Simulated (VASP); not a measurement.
# ZnGeAs2 (R3m) in VASP: single point with PBEsol

Aim: the single point of ZnGeAs2 with PBEsol.

Program: VASP 6.6.1. These are calculated values, not measurements. Logs are shortened: lines on timing, memory, paths and dates and some standing lists are left out, and cuts for length are marked.

## Step 1: The cell of the first run

It takes space group R3m (No. 160, trigonal). Conventional cell: a = 4.192 Å, b = 4.192 Å, c = 18.638 Å, α = 90.00°, β = 90.00°, γ = 120.00°. Within 3.2 Å of Zn (site symmetry 3m) lie 4 As at 2.42 to 2.48 Å. Ge (site symmetry 3m) has 4 As at 2.28 to 2.61 Å within 3.0 Å. As (site symmetry 3m) has 1 Ge at 2.28 Å and 3 Zn at 2.48 Å within 3.0 Å. Within 3.2 Å of As (site symmetry 3m) lie 1 Zn at 2.42 Å and 3 Ge at 2.61 Å.

## Step 2: Single point, PBEsol

INCAR reads:

```
SYSTEM = ZnGeAs2
ALGO     = Normal         ! electronic algorithm
EDIFF    = 1E-6           ! SCF threshold, eV
ENCUT    = 500            ! plane-wave cutoff, eV
GGA      = PS             ! functional
GGA_COMPAT= .False.      
ISIF     = 2              ! what is computed and relaxed
ISMEAR   = 0              ! smearing method
LASPH    = .True.         ! aspherical terms in the spheres
LCHARG   = .False.        ! write CHGCAR
LREAL    = .False.        ! projectors in reciprocal space
LWAVE    = .False.        ! write WAVECAR
NBANDS   = 26             ! bands
NELM     = 120            ! most SCF steps
PREC     = Accurate       ! precision mode
SIGMA    = 0.02           ! smearing width, eV
```

KPOINTS reads:

```
k-points
0
Gamma
  6 6 6
  0 0 0
```

POSCAR reads:

```
ZnGeAs2
1.0
    2.0960901700      1.2101779000      6.2128221322
   -2.0960901700      1.2101779000      6.2128221322
    0.0000000000     -2.4203568300      6.2128221322
Zn Ge As
1 1 2
Direct
    0.5080620000      0.5080620000      0.5080620000
    0.9928820000      0.9928820000      0.9928820000
    0.8706960000      0.8706960000      0.8706960000
    0.3783600000      0.3783600000      0.3783600000
```

Potentials or basis: VASP PAW PBE potentials, release 64 (Zn, Ge_d, As).

Launch:

```
$ cat potpaw_PBE.64/Zn/POTCAR potpaw_PBE.64/Ge_d/POTCAR potpaw_PBE.64/As/POTCAR > POTCAR
$ mpirun -np 1 vasp_std > vasp.out
```

OUTCAR:

```text
SYSTEM = ZnGeAs2
   EDIFF = 1E-6
   ENCUT = 500
   GGA = PS
   ISIF = 2
   ISMEAR = 0
   LASPH = .True.
   LREAL = .False.
   NELM = 120
   PREC = Accurate

 ion  position               nearest neighbor table
   1  0.508  0.508  0.508-   4 2.42   3 2.48   3 2.48   3 2.48
   2  0.993  0.993  0.993-   3 2.28   4 2.61   4 2.61   4 2.61
   3  0.871  0.871  0.871-   2 2.28   1 2.48   1 2.48   1 2.48
   4  0.378  0.378  0.378-   1 2.42   2 2.61   2 2.61   2 2.61

  LATTYP: Found a trigonal (rhomboedric) cell.
 ALAT       =     6.6676295186
 COS(alpha) =     0.8023453677

  Lattice vectors:

 A1 = (   2.0960901700,   1.2101779000,   6.2128221322)
 A2 = (  -2.0960901700,   1.2101779000,   6.2128221322)
 A3 = (   0.0000000000,  -2.4203568300,   6.2128221322)

Analysis of symmetry for initial positions (statically):
=====================================================================
 Subroutine PRICEL returns:
 Original cell was already a primitive cell.

 Routine SETGRP: Setting up the symmetry group for a
 trigonal (rhombohedral) supercell.

 Subroutine GETGRP returns: Found  6 space group operations
 (whereof  6 operations were pure point group operations)
 out of a pool of 12 trial point group operations.

The static configuration has the point symmetry C_3v.

Analysis of symmetry for dynamics (positions and initial velocities):
=====================================================================
 Subroutine PRICEL returns:
 Original cell was already a primitive cell.

 Routine SETGRP: Setting up the symmetry group for a
 trigonal (rhombohedral) supercell.

 Subroutine GETGRP returns: Found  6 space group operations
 (whereof  6 operations were pure point group operations)
 out of a pool of 12 trial point group operations.

The dynamic configuration has the point symmetry C_3v.

 Subroutine INISYM returns: Found  6 space group operations
 (whereof  6 operations are pure point group operations),
 and found     1 'primitive' translations

----------------------------------------------------------------------------------------

                                     Primitive cell

  volume of cell :      94.5583

  direct lattice vectors                    reciprocal lattice vectors
     2.096090170  1.210177900  6.212822132     0.238539356  0.137720759  0.053652491
    -2.096090170  1.210177900  6.212822132    -0.238539356  0.137720759  0.053652491
     0.000000000 -2.420356830  6.212822132     0.000000000 -0.275441519  0.053652468

  length of vectors
     6.667629519  6.667629519  6.667629716     0.280618285  0.280618285  0.280618277

  position of ions in fractional coordinates (direct lattice)
     0.508062000  0.508062000  0.508062000
     0.992882000  0.992882000  0.992882000
     0.870696000  0.870696000  0.870696000
     0.378360000  0.378360000  0.378360000

  ion indices of the primitive-cell ions
   primitive index   ion index
                 1           1
                 2           2
                 3           3
                 4           4

----------------------------------------------------------------------------------------

 KPOINTS: k-points

Automatic generation of k-mesh.
 Grid dimensions read from file:
 generate k-points for:    6    6    6

 Generating k-lattice:

  Cartesian coordinates                     Fractional coordinates (reciprocal lattice)
     0.039756559  0.022953460  0.008942082     0.166666667  0.000000000  0.000000000
    -0.039756559  0.022953460  0.008942082     0.000000000  0.166666667  0.000000000
     0.000000000 -0.045906920  0.008942078    -0.000000000 -0.000000000  0.166666667

  Length of vectors
     0.046769714  0.046769714  0.046769713

  Shift w.r.t. Gamma in fractional coordinates (k-lattice)
     0.000000000  0.000000000  0.000000000

 Subroutine IBZKPT returns following result:
 ===========================================

 Found     32 irreducible k-points:

 Following reciprocal coordinates:
            Coordinates               Weight
  0.000000  0.000000  0.000000      1.000000
  0.166667  0.000000  0.000000      6.000000
  0.333333  0.000000  0.000000      6.000000
  0.500000  0.000000  0.000000      3.000000
  0.166667  0.166667  0.000000      6.000000
  0.333333  0.166667  0.000000     12.000000
[... 16 lines left out ...]
  0.500000  0.500000  0.166667      6.000000
 -0.333333  0.500000  0.166667     12.000000
 [... further k-points ...]
   k-points           NKPTS =     32   k-points in BZ     NKDIM =     32   number of bands    NBANDS=     26
   number of dos      NEDOS =    301   number of ions     NIONS =      4
   total plane-waves  NPLWV = 125000
   dimension x,y,z NGX =    50 NGY =   50 NGZ =   50
   dimension x,y,z NGXF=   100 NGYF=  100 NGZF=  100
   ions per type =               1   1   2
   NGX,Y,Z   is equivalent  to a cutoff of  12.47, 12.47, 12.47 a.u.
   NGXF,Y,Z  is equivalent  to a cutoff of  24.93, 24.93, 24.93 a.u.
 SYSTEM =  ZnGeAs2
   PREC   = accura    normal or accurate (medium, high low for compatibility)
   ISTART =      0    job   : 0-new  1-cont  2-samecut
   ICHARG =      2    charge: 1-file 2-atom 10-const
   ISPIN  =      1    spin polarized calculation?
   LNONCOLLINEAR =      F non collinear calculations
   LSORBIT =      F    spin-orbit coupling
   LASPH  =      T    aspherical Exc in radial PAW
   ENCUT  =  500.0 eV  36.75 Ry    6.06 a.u.  12.16 12.16 12.16*2*pi/ulx,y,z
   NELM   =    120;   NELMIN=  2; NELMDL= -5     # of ELM steps
   EDIFF  = 0.1E-05   stopping-criterion for ELM
   LREAL  =      F    real-space projection
   EDIFFG = 0.1E-04   stopping-criterion for IOM
   NSW    =      0    number of steps for IOM
   IBRION =     -1    ionic relax: 0-MD 1-quasi-New 2-CG
   NFREE  =      0    steps in history (QN), initial steepest desc. (CG)
   ISIF   =      2    stress and relaxation
   ISYM   =      2    0-nonsym 1-usesym 2-fastsym
   POTIM  = 0.5000    time-step for ionic-motion
   TEBEG  =    0.0;   TEEND  =   0.0 temperature during run
   PSTRESS=    0.0 pullay stress
   NELECT =      36.0000    total number of electrons
   NUPDOWN=      -1.0000    fix difference up-down
   EMIN   =  10.00;   EMAX   =-10.00  energy-range for DOS
   EFERMI =   0.00;   METHOD = LEGACY
   ISMEAR =     0;   SIGMA  =   0.02  broadening in eV -4-tet -1-fermi 0-gaus
   EFERMI_NEDOS =   21; number of points for ismear=-14 and -15
   IALGO  =     38    algorithm
   IMIX   =      4    mixing-type and parameters
     AMIX     =   0.40;   BMIX     =  1.00
     AMIX_MAG =   1.60;   BMIX_MAG =  1.00
  volume/ion in A,a.u.               =      23.64       159.53
  Fermi-wavevector in a.u.,A,eV,Ry     =   1.186522  2.242202 19.154755  1.407835
  Thomas-Fermi vector in A             =   2.322693
   LORBIT       =      0    0 simple, 1 ext, 2 COOP (PROOUT), +10 PAW based schemes
   GGA     = PS    functional components
   LHFCALC =     F    Hartree Fock is set to
   AEXX    =    0.0000 exact exchange contribution
   IVDW    =     0    specifies the selected vdW correction
   LEPSILON=     F    determine dielectric tensor
   LRPA    =     F    only Hartree local field effects (RPA)
 non-spin polarized calculation
 Gauss-broadening in eV      SIGMA  =   0.02
  energy-cutoff  :      500.00
  volume of cell :       94.56
 maximum number of plane-waves:      2425
 NGX is ok and might be reduce to    50
   NGX = 25   NGY = 25   NGZ = 25

 number of electron      35.9999992 magnetization

 Free energy of the ion-electron system (eV)
  ---------------------------------------------------
  ext. energy  EPLUGINS =         0.00000000
  ---------------------------------------------------
  free energy    TOTEN  =       -16.76558797 eV

  energy without entropy =      -16.76525256  energy(sigma->0) =      -16.76542027

 E-fermi :   2.9656     XC(G=0):  -9.5367

 val. band max:        2.9652895559   @ k =   0.3333   0.3333   0.1667
 cond. band min:       3.0099448128   @ k =   0.3333   0.3333   0.0000
 fundamental gap:      0.0446552569
 Fermi energy:         2.9655907095

 k-point     1 :       0.0000    0.0000    0.0000
  band No.  band energies     occupation
      1     -21.9771      2.00000
      2     -21.9771      2.00000
      3     -21.9671      2.00000
      4     -21.9384      2.00000
      5     -21.9384      2.00000
      6      -9.9495      2.00000
[... 18 lines left out ...]
     25       7.9447      0.00000
     26       9.5723      0.00000

 k-point     2 :       0.1667    0.0000    0.0000
  band No.  band energies     occupation
      1     -21.9775      2.00000
      2     -21.9761      2.00000
      3     -21.9664      2.00000
      4     -21.9388      2.00000
      5     -21.9385      2.00000
      6      -9.7194      2.00000
[... 18 lines left out ...]
     25       8.7786      0.00000
     26      10.4920      0.00000

 k-point     3 :       0.3333    0.0000    0.0000
  band No.  band energies     occupation
      1     -21.9784      2.00000
      2     -21.9741      2.00000
      3     -21.9650      2.00000
      4     -21.9398      2.00000
      5     -21.9387      2.00000
      6      -9.0918      2.00000
[... 18 lines left out ...]
     25      10.3216      0.00000
     26      10.5384      0.00000

 k-point     4 :       0.5000    0.0000    0.0000
  band No.  band energies     occupation
      1     -21.9789      2.00000
      2     -21.9731      2.00000
      3     -21.9644      2.00000
      4     -21.9403      2.00000
      5     -21.9389      2.00000
      6      -8.4851      2.00000
[... 18 lines left out ...]
     25       9.8010      0.00000
     26      11.1298      0.00000

 k-point     5 :       0.1667    0.1667    0.0000
  band No.  band energies     occupation
      1     -21.9775      2.00000
      2     -21.9761      2.00000
      3     -21.9664      2.00000
      4     -21.9388      2.00000
      5     -21.9385      2.00000
      6      -9.7013      2.00000
[... 18 lines left out ...]
     25       8.8364      0.00000
     26      10.0276      0.00000

 k-point     6 :       0.3333    0.1667    0.0000
  band No.  band energies     occupation
      1     -21.9779      2.00000
      2     -21.9748      2.00000
      3     -21.9654      2.00000
      4     -21.9395      2.00000
      5     -21.9388      2.00000
      6      -9.2573      2.00000
[... 427 lines left out ...]
 k-point    21 :      -0.3333    0.3333    0.1667
  band No.  band energies     occupation
      1     -21.9782      2.00000
      2     -21.9737      2.00000
      3     -21.9645      2.00000
      4     -21.9401      2.00000
      5     -21.9391      2.00000
      6      -8.4837      2.00000
[... 18 lines left out ...]
     25      10.0541      0.00000
     26      10.8568      0.00000

 k-point    22 :      -0.1667    0.3333    0.1667
  band No.  band energies     occupation
      1     -21.9782      2.00000
      2     -21.9737      2.00000
      3     -21.9645      2.00000
      4     -21.9401      2.00000
      5     -21.9391      2.00000
      6      -8.6510      2.00000
[... 18 lines left out ...]
     25      10.2508      0.00000
     26      10.9648      0.00000

 k-point    23 :       0.5000    0.5000    0.1667
  band No.  band energies     occupation
      1     -21.9784      2.00000
      2     -21.9741      2.00000
      3     -21.9650      2.00000
      4     -21.9398      2.00000
      5     -21.9387      2.00000
      6      -8.9359      2.00000
[... 18 lines left out ...]
     25      10.3618      0.00000
     26      10.8278      0.00000

 k-point    24 :      -0.3333    0.5000    0.1667
  band No.  band energies     occupation
      1     -21.9782      2.00000
      2     -21.9737      2.00000
      3     -21.9645      2.00000
      4     -21.9401      2.00000
      5     -21.9391      2.00000
      6      -8.5162      2.00000
[... 18 lines left out ...]
     25      10.4932      0.00000
     26      11.2314      0.00000

 [... further k-points ...]

------------------------ aborting loop because EDIFF is reached ----------------------------------------

  FORCE on cell =-STRESS in cart. coord.  units (eV):
  Direction    XX          YY          ZZ          XY          YZ          ZX
  --------------------------------------------------------------------------------------
  -------------------------------------------------------------------------------------
  Total       -3.4963069     -3.4963070      3.7583034      0.0000000     -0.0000002      0.0000000
  in kB      -59.2407646    -59.2407665     63.6799835      0.0000000     -0.0000035      0.0000000
  external PRESSURE =     -18.2671826 kB  Pullay stress =       0.0000000 kB

 VOLUME and BASIS-vectors are now :
 -----------------------------------------------------------------------------
  energy-cutoff  :      500.00
  volume of cell :       94.56
      direct lattice vectors                 reciprocal lattice vectors
     2.096090170  1.210177900  6.212822132     0.238539356  0.137720759  0.053652491
    -2.096090170  1.210177900  6.212822132    -0.238539356  0.137720759  0.053652491
     0.000000000 -2.420356830  6.212822132     0.000000000 -0.275441519  0.053652468

 POSITION                                       TOTAL-FORCE (eV/Angst)
 -----------------------------------------------------------------------------------
      0.00000     -0.00000      9.46950         0.000000     -0.000000      0.411501
      0.00000     -0.00000     18.50580         0.000000     -0.000000      1.260545
      0.00000     -0.00000     16.22844         0.000000      0.000000     -1.334973
      0.00000     -0.00000      7.05205         0.000000      0.000000     -0.337074
 -----------------------------------------------------------------------------------
    total drift:                                0.000000     -0.000003     -0.000718

  FREE ENERGIE OF THE ION-ELECTRON SYSTEM (eV)
  ---------------------------------------------------
  free  energy   TOTEN  =       -16.7655879701 eV

  energy  without entropy=      -16.7652525647  energy(sigma->0) =      -16.76542027
```

Wall time 3.2 min (1 thread of Intel Xeon 8481C, shared host); peak memory 0.39 GiB.

What came out:

```yaml
Free_energy: -16.7656 eV
Pressure: -1.8 GPa
Largest_force: 1.335 eV/Å
Band_gap_on_the_k_mesh: zero (bands 18 and 19 overlap by 0.60 eV)
```

Forces on the atoms (eV/Å):
```
Zn   0.000  0.000  0.412
Ge   0.000  0.000  1.261
As   0.000  0.000 -1.335
As   0.000  0.000 -0.337
```

Caveat: the stress differs along the axes, from -6 to 6 GPa; the PAW data sets were made with another functional, which shifts forces and pressure a little.

The gap in the log of VASP goes by the Fermi energy; the results here count the filled bands.